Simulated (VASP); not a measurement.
# CaC2 (R-3m) in VASP: further runs, part 2 of 2

VASP 6.6.1. Earlier steps stand in the parts before.

## (4) Single point, r2SCAN (strain along c alone, the other axes held: -3.0 %, then relaxed in part)

POSCAR

```
CaC2
1.0
    3.8614629663      0.0000000000      0.0000000000
   -1.9307314831      3.3441250246      0.0000000000
    0.0000000000      0.0000000000     11.4284414656
Ca C
3 6
Direct
    0.0000000000      0.0000000000      0.0000000000
    0.6666666667      0.3333333333      0.3333333333
    0.3333333333      0.6666666667      0.6666666667
    0.6666666667      0.3333333333      0.8877435990
    0.6666666667      0.3333333333      0.7789230677
    0.3333333333      0.6666666667      0.2210769323
    0.3333333333      0.6666666667      0.1122564010
    0.0000000000      0.0000000000      0.5544102656
    0.0000000000      0.0000000000      0.4455897344
```

INCAR.step1

```
ALGO     = Normal         # electronic algorithm
EDIFF    = 1E-4           # SCF threshold, eV
ENCUT    = 520            # plane-wave cutoff, eV
GGA      = PE             # functional
ISMEAR   = 0              # smearing method
LASPH    = True           # aspherical terms in the spheres
LCHARG   = False          # write CHGCAR
LREAL    = False          # projectors in reciprocal space
LWAVE    = True           # write WAVECAR
NBANDS   = 37             # bands
NELM     = 80             # most SCF steps
PREC     = Accurate       # precision mode
SIGMA    = 0.02           # smearing width, eV
```

INCAR.step2

```
ALGO     = Normal         # electronic algorithm
EDIFF    = 1E-6           # SCF threshold, eV
ENCUT    = 520            # plane-wave cutoff, eV
ISIF     = 2              # what is computed and relaxed
ISMEAR   = 0              # smearing method
ISTART   = 1            
LASPH    = True           # aspherical terms in the spheres
LCHARG   = True           # write CHGCAR
LELF     = True           # ELF
LMIXTAU  = True         
LREAL    = False          # projectors in reciprocal space
LVHAR    = True         
LWAVE    = False          # write WAVECAR
METAGGA  = R2SCAN         # meta-GGA
NBANDS   = 37             # bands
NELM     = 80             # most SCF steps
PREC     = Accurate       # precision mode
SIGMA    = 0.02           # smearing width, eV
```

KPOINTS

```
k-points
0
Gamma
  9 9 2
```

Potentials or basis: VASP PAW PBE potentials, release 64 (Ca_sv, C).

Launch:

```bash
$ cat potpaw_PBE.64/Ca_sv/POTCAR potpaw_PBE.64/C/POTCAR > POTCAR
$ cp INCAR.step1 INCAR
$ mpirun -np 1 vasp_std > vasp.out
$ cp INCAR.step2 INCAR
$ mpirun -np 1 vasp_std > vasp.out
```

OUTCAR:

```text
EDIFF = 1E-6
   ENCUT = 520
   ISIF = 2
   ISMEAR = 0
   ISTART = 1
   LASPH = True
   LREAL = False
   METAGGA = R2SCAN
   NELM = 80
   PREC = Accurate

 ion  position               nearest neighbor table
   1  0.000  0.000  0.000-   4 2.57   7 2.57   7 2.57   4 2.57   4 2.57   7 2.57
   2  0.667  0.333  0.333-   6 2.57   6 2.57   9 2.57   6 2.57   9 2.57   9 2.57
   3  0.333  0.667  0.667-   5 2.57   5 2.57   8 2.57   5 2.57   8 2.57   8 2.57
   4  0.667  0.333  0.888-   5 1.24   1 2.57   1 2.57   1 2.57
   5  0.667  0.333  0.779-   4 1.24   3 2.57   3 2.57   3 2.57
   6  0.333  0.667  0.221-   7 1.24   2 2.57   2 2.57   2 2.57
   7  0.333  0.667  0.112-   6 1.24   1 2.57   1 2.57   1 2.57
   8  0.000  0.000  0.554-   9 1.24   3 2.57   3 2.57   3 2.57
   9  0.000  0.000  0.446-   8 1.24   2 2.57   2 2.57   2 2.57

  LATTYP: Found a hexagonal cell.
 ALAT       =     3.8614629663
 C/A-ratio  =     2.9596144170

  Lattice vectors:

 A1 = (   3.8614629663,   0.0000000000,   0.0000000000)
 A2 = (  -1.9307314831,   3.3441250246,   0.0000000000)
 A3 = (   0.0000000000,   0.0000000000,  11.4284414656)

Analysis of symmetry for initial positions (statically):
=====================================================================
 Subroutine PRICEL returns following result:

  LATTYP: Found a trigonal (rhomboedric) cell.
 ALAT       =     4.4138917450
 COS(alpha) =     0.6173247299

  Lattice vectors:

 A1 = (   0.0000000002,  -2.2294166832,   3.8094804882)
 A2 = (   1.9307314828,   1.1147083418,   3.8094804893)
 A3 = (  -1.9307314829,   1.1147083414,   3.8094804882)

   3 primitive cells build up your supercell.

 Routine SETGRP: Setting up the symmetry group for a
 hexagonal supercell.

 Subroutine GETGRP returns: Found 12 space group operations
 (whereof 12 operations were pure point group operations)
 out of a pool of 24 trial point group operations.

The static configuration has the point symmetry D_3d.

Analysis of symmetry for dynamics (positions and initial velocities):
=====================================================================
 Subroutine PRICEL returns following result:

  LATTYP: Found a trigonal (rhomboedric) cell.
 ALAT       =     4.4138917450
 COS(alpha) =     0.6173247299

  Lattice vectors:

 A1 = (   0.0000000002,  -2.2294166832,   3.8094804882)
 A2 = (   1.9307314828,   1.1147083418,   3.8094804893)
 A3 = (  -1.9307314829,   1.1147083414,   3.8094804882)

   3 primitive cells build up your supercell.

 Routine SETGRP: Setting up the symmetry group for a
 hexagonal supercell.

 Subroutine GETGRP returns: Found 12 space group operations
 (whereof 12 operations were pure point group operations)
 out of a pool of 24 trial point group operations.

The dynamic configuration has the point symmetry D_3d.

 Subroutine INISYM returns: Found 12 space group operations
 (whereof 12 operations are pure point group operations),
 and found     3 'primitive' translations

[... 53 lines left out ...]
  0.000000  0.000000  0.000000      1.000000
  0.111111 -0.000000  0.000000      6.000000
  0.222222 -0.000000  0.000000      6.000000
  0.333333 -0.000000  0.000000      6.000000
  0.444444 -0.000000  0.000000      6.000000
  0.111111  0.111111  0.000000      6.000000
[... 16 lines left out ...]
  0.333333  0.222222  0.500000     12.000000
  0.333333  0.333333  0.500000      2.000000
   k-points           NKPTS =     24   k-points in BZ     NKDIM =     24   number of bands    NBANDS=     37
   number of dos      NEDOS =    301   number of ions     NIONS =      9
   total plane-waves  NPLWV =  81000
   dimension x,y,z NGX =    30 NGY =   30 NGZ =   90
   dimension x,y,z NGXF=    60 NGYF=   60 NGZF=  180
   ions per type =               3   6
   NGX,Y,Z   is equivalent  to a cutoff of  12.92, 12.92, 13.09 a.u.
   NGXF,Y,Z  is equivalent  to a cutoff of  25.83, 25.83, 26.18 a.u.
 SYSTEM =  unknown system
   PREC   = accura    normal or accurate (medium, high low for compatibility)
   ISTART =      1    job   : 0-new  1-cont  2-samecut
   ICHARG =      0    charge: 1-file 2-atom 10-const
   ISPIN  =      1    spin polarized calculation?
   LNONCOLLINEAR =      F non collinear calculations
   LSORBIT =      F    spin-orbit coupling
   LASPH  =      T    aspherical Exc in radial PAW
   ENCUT  =  520.0 eV  38.22 Ry    6.18 a.u.   7.18  7.18 21.25*2*pi/ulx,y,z
   NELM   =     80;   NELMIN=  2; NELMDL=  0     # of ELM steps
   EDIFF  = 0.1E-05   stopping-criterion for ELM
   LREAL  =      F    real-space projection
   EDIFFG = 0.1E-04   stopping-criterion for IOM
   NSW    =      0    number of steps for IOM
   IBRION =     -1    ionic relax: 0-MD 1-quasi-New 2-CG
   NFREE  =      0    steps in history (QN), initial steepest desc. (CG)
   ISIF   =      2    stress and relaxation
   ISYM   =      2    0-nonsym 1-usesym 2-fastsym
   POTIM  = 0.5000    time-step for ionic-motion
   TEBEG  =    0.0;   TEEND  =   0.0 temperature during run
   PSTRESS=    0.0 pullay stress
   NELECT =      54.0000    total number of electrons
   NUPDOWN=      -1.0000    fix difference up-down
   EMIN   =  10.00;   EMAX   =-10.00  energy-range for DOS
   EFERMI =   0.00;   METHOD = LEGACY
   ISMEAR =     0;   SIGMA  =   0.02  broadening in eV -4-tet -1-fermi 0-gaus
   EFERMI_NEDOS =   21; number of points for ismear=-14 and -15
   IALGO  =     38    algorithm
   IMIX   =      4    mixing-type and parameters
     AMIX     =   0.40;   BMIX     =  1.00
     AMIX_MAG =   1.60;   BMIX_MAG =  1.00
  volume/ion in A,a.u.               =      16.40       110.66
  Fermi-wavevector in a.u.,A,eV,Ry     =   1.170934  2.212744 18.654752  1.371086
  Thomas-Fermi vector in A             =   2.307385
   LORBIT       =      0    0 simple, 1 ext, 2 COOP (PROOUT), +10 PAW based schemes
   METAGGA = R2SCAN    functional components
   LHFCALC =     F    Hartree Fock is set to
   AEXX    =    0.0000 exact exchange contribution
   IVDW    =     0    specifies the selected vdW correction
   LEPSILON=     F    determine dielectric tensor
   LRPA    =     F    only Hartree local field effects (RPA)
 non-spin polarized calculation
 Gauss-broadening in eV      SIGMA  =   0.02
  energy-cutoff  :      520.00
  volume of cell :      147.58
 maximum number of plane-waves:      4014
 NGX is ok and might be reduce to    30
   NGX = 15   NGY = 15   NGZ = 43

 number of electron      53.9999996 magnetization

 Free energy of the ion-electron system (eV)
  ---------------------------------------------------
  ext. energy  EPLUGINS =         0.00000000
  ---------------------------------------------------
  free energy    TOTEN  =       -81.48427793 eV

  energy without entropy =      -81.48427793  energy(sigma->0) =      -81.48427793

 E-fermi :   1.4062     XC(G=0):  -9.7416

 val. band max:        1.1791315175   @ k =   0.0000   0.0000   0.5000
 cond. band min:       4.2753444108   @ k =   0.4444  -0.0000   0.0000
 fundamental gap:      3.0962128933
 Fermi energy:         1.4061860466

 k-point     1 :       0.0000    0.0000    0.0000
  band No.  band energies     occupation
      1     -39.4133      2.00000
      2     -39.4111      2.00000
      3     -39.4111      2.00000
      4     -19.6872      2.00000
      5     -19.6872      2.00000
      6     -19.6228      2.00000
[... 949 lines left out ...]
     36       7.6419      0.00000
     37       8.2661      0.00000

------------------------ aborting loop because EDIFF is reached ----------------------------------------

  FORCE on cell =-STRESS in cart. coord.  units (eV):
  Direction    XX          YY          ZZ          XY          YZ          ZX
  --------------------------------------------------------------------------------------
  -------------------------------------------------------------------------------------
  Total        1.5188491      1.5188491      4.0699377      0.0000000     -0.0000000     -0.0000000
  in kB       16.4893612     16.4893612     44.1852137      0.0000000     -0.0000000     -0.0000000
  external PRESSURE =      25.7213120 kB  Pullay stress =       0.0000000 kB

 VOLUME and BASIS-vectors are now :
 -----------------------------------------------------------------------------
  energy-cutoff  :      520.00
  volume of cell :      147.58
      direct lattice vectors                 reciprocal lattice vectors
     3.861462966  0.000000000  0.000000000     0.258969206  0.149515941  0.000000000
    -1.930731483  3.344125025  0.000000000     0.000000000  0.299031882  0.000000000
     0.000000000  0.000000000 11.428441466     0.000000000  0.000000000  0.087500995

 POSITION                                       TOTAL-FORCE (eV/Angst)
 -----------------------------------------------------------------------------------
      0.00000      0.00000      0.00000        -0.000000     -0.000000     -0.000000
      1.93073      1.11471      3.80948        -0.000000     -0.000000     -0.000000
     -0.00000      2.22942      7.61896         0.000000      0.000000     -0.000000
      1.93073      1.11471     10.14553         0.000000     -0.000000      0.165511
      1.93073      1.11471      8.90188        -0.000000      0.000000     -0.165511
     -0.00000      2.22942      2.52656         0.000000     -0.000000      0.165511
     -0.00000      2.22942      1.28292        -0.000000      0.000000     -0.165511
      0.00000      0.00000      6.33605         0.000000     -0.000000      0.165511
      0.00000      0.00000      5.09240        -0.000000      0.000000     -0.165511
 -----------------------------------------------------------------------------------
    total drift:                                0.000000     -0.000000      0.000000

  FREE ENERGIE OF THE ION-ELECTRON SYSTEM (eV)
  ---------------------------------------------------
  free  energy   TOTEN  =       -81.4842779263 eV

  energy  without entropy=      -81.4842779263  energy(sigma->0) =      -81.48427793
```

It took 11 min on 1 thread of Intel Xeon 8259CL, shared host; peak memory 0.36 GiB.

Results:

| Item | Value |
| --- | --- |
| Free energy | -81.4843 eV |
| Pressure | 2.6 GPa |
| Largest force | 0.166 eV/Å |
| Band gap on the k mesh | 3.10 eV |

Forces in eV/Å, atoms in the order of the input:
```
Ca   0.000  0.000  0.000
Ca   0.000  0.000  0.000
Ca   0.000  0.000  0.000
C    0.000  0.000  0.166
C    0.000  0.000 -0.166
C    0.000  0.000  0.166
C    0.000  0.000 -0.166
C    0.000  0.000  0.166
C    0.000  0.000 -0.166
```

Stress tensor (GPa, compression positive):
```
1.65 0.00 0.00
0.00 1.65 0.00
0.00 0.00 4.42
```

Caveat: the cell differs from its parent crystal (strain along c alone, the other axes held: -3.0 %, then relaxed in part); the PAW data sets were made with another functional, which shifts forces and pressure a little.

## (5) Single point, r2SCAN (strain along c alone, the other axes held: -1.5 %, then relaxed in part)

POSCAR

```
CaC2
1.0
    3.8614629663      0.0000000000      0.0000000000
   -1.9307314831      3.3441250246      0.0000000000
    0.0000000000      0.0000000000     11.6051699418
Ca C
3 6
Direct
    0.0000000000      0.0000000000      0.0000000000
    0.6666666667      0.3333333333      0.3333333333
    0.3333333333      0.6666666667      0.6666666667
    0.6666666667      0.3333333333      0.8869543133
    0.6666666667      0.3333333333      0.7797123534
    0.3333333333      0.6666666667      0.2202876466
    0.3333333333      0.6666666667      0.1130456867
    0.0000000000      0.0000000000      0.5536209800
    0.0000000000      0.0000000000      0.4463790200
```

INCAR.step1

```
ALGO = Normal
EDIFF = 1E-4
ENCUT = 520
GGA = PE
ISMEAR = 0
LASPH = True
LCHARG = False
LREAL = False
LWAVE = True
NBANDS = 37
NELM = 60
PREC = Accurate
SIGMA = 0.02
```

INCAR.step2

```
ALGO = Normal
EDIFF = 1E-6
ENCUT = 520
ISIF = 2
ISMEAR = 0
ISTART = 1
LASPH = True
LCHARG = True
LELF = True
LMIXTAU = True
LREAL = False
LVHAR = True
LWAVE = False
METAGGA = R2SCAN
NBANDS = 37
NELM = 60
PREC = Accurate
SIGMA = 0.02
```

KPOINTS is that of step 4.

Launch:

```bash
$ cat potpaw_PBE.64/Ca_sv/POTCAR potpaw_PBE.64/C/POTCAR > POTCAR
$ cp INCAR.step1 INCAR
$ mpirun -np 1 vasp_std > vasp.out
$ cp INCAR.step2 INCAR
$ mpirun -np 1 vasp_std > vasp.out
```

Wall time 11 min (1 thread of Intel Xeon 8259CL, shared host); peak memory 0.36 GiB.

It converged, with:

```yaml
Free_energy: -81.5268 eV
Pressure: 1.5 GPa
Largest_force: 0.166 eV/Å
Band_gap_on_the_k_mesh: 3.14 eV
```

Forces in eV/Å, atoms in the order of the input:
```
Ca   0.000  0.000  0.000
Ca   0.000  0.000  0.000
Ca   0.000  0.000  0.000
C    0.000  0.000  0.166
C    0.000  0.000 -0.166
C    0.000  0.000  0.166
C    0.000  0.000 -0.166
C    0.000  0.000  0.166
C    0.000  0.000 -0.166
```

Stress tensor (GPa, compression positive):
```
0.94 0.00 0.00
0.00 0.94 0.00
0.00 0.00 2.67
```

Levels at points of the mesh, in eV from the valence-band top:
| k point | band 25 | band 26 | band 27 | band 28 | band 29 | band 30 |
| --- | --- | --- | --- | --- | --- | --- |
| (0.00, 0.00, 0.00) | -0.86 | -0.47 | -0.47 | 3.46 | 3.46 | 4.81 |
| (0.00, 0.00, 0.50) | -1.09 | -1.09 | 0.00 | 4.06 | 4.06 | 4.06 |

Caveat: the cell differs from its parent crystal (strain along c alone, the other axes held: -1.5 %, then relaxed in part); the PAW data sets were made with another functional, which shifts forces and pressure a little.

## (6) The runs side by side

```tsv
cell	gap on the mesh (eV)	pressure (GPa)	largest force (eV/Å)
a = 3.861, b = 3.861, c = 11.252 Å, angles 90.0, 90.0, 120.0°, 9 atoms, atomic positions A	3.05	3.7	0.17
a = 3.861, b = 3.861, c = 11.428 Å, angles 90.0, 90.0, 120.0°, 9 atoms, atomic positions B	3.10	2.6	0.17
a = 3.861, b = 3.861, c = 11.605 Å, angles 90.0, 90.0, 120.0°, 9 atoms, atomic positions C	3.14	1.5	0.17
```

Alike in all rows: task single point; level r2SCAN; potentials or basis VASP PAW PBE potentials, release 64 (Ca_sv, C); no spin polarisation; k mesh 9 × 9 × 2; cutoff (eV) 520; smearing gaussian 0.02 eV.

Caveats: the PAW data sets were made with another functional, which shifts forces and pressure a little; the cell stands under pressure (at least some runs).

Total energies depend on the potentials used, so only differences within one code and one set of settings carry meaning.
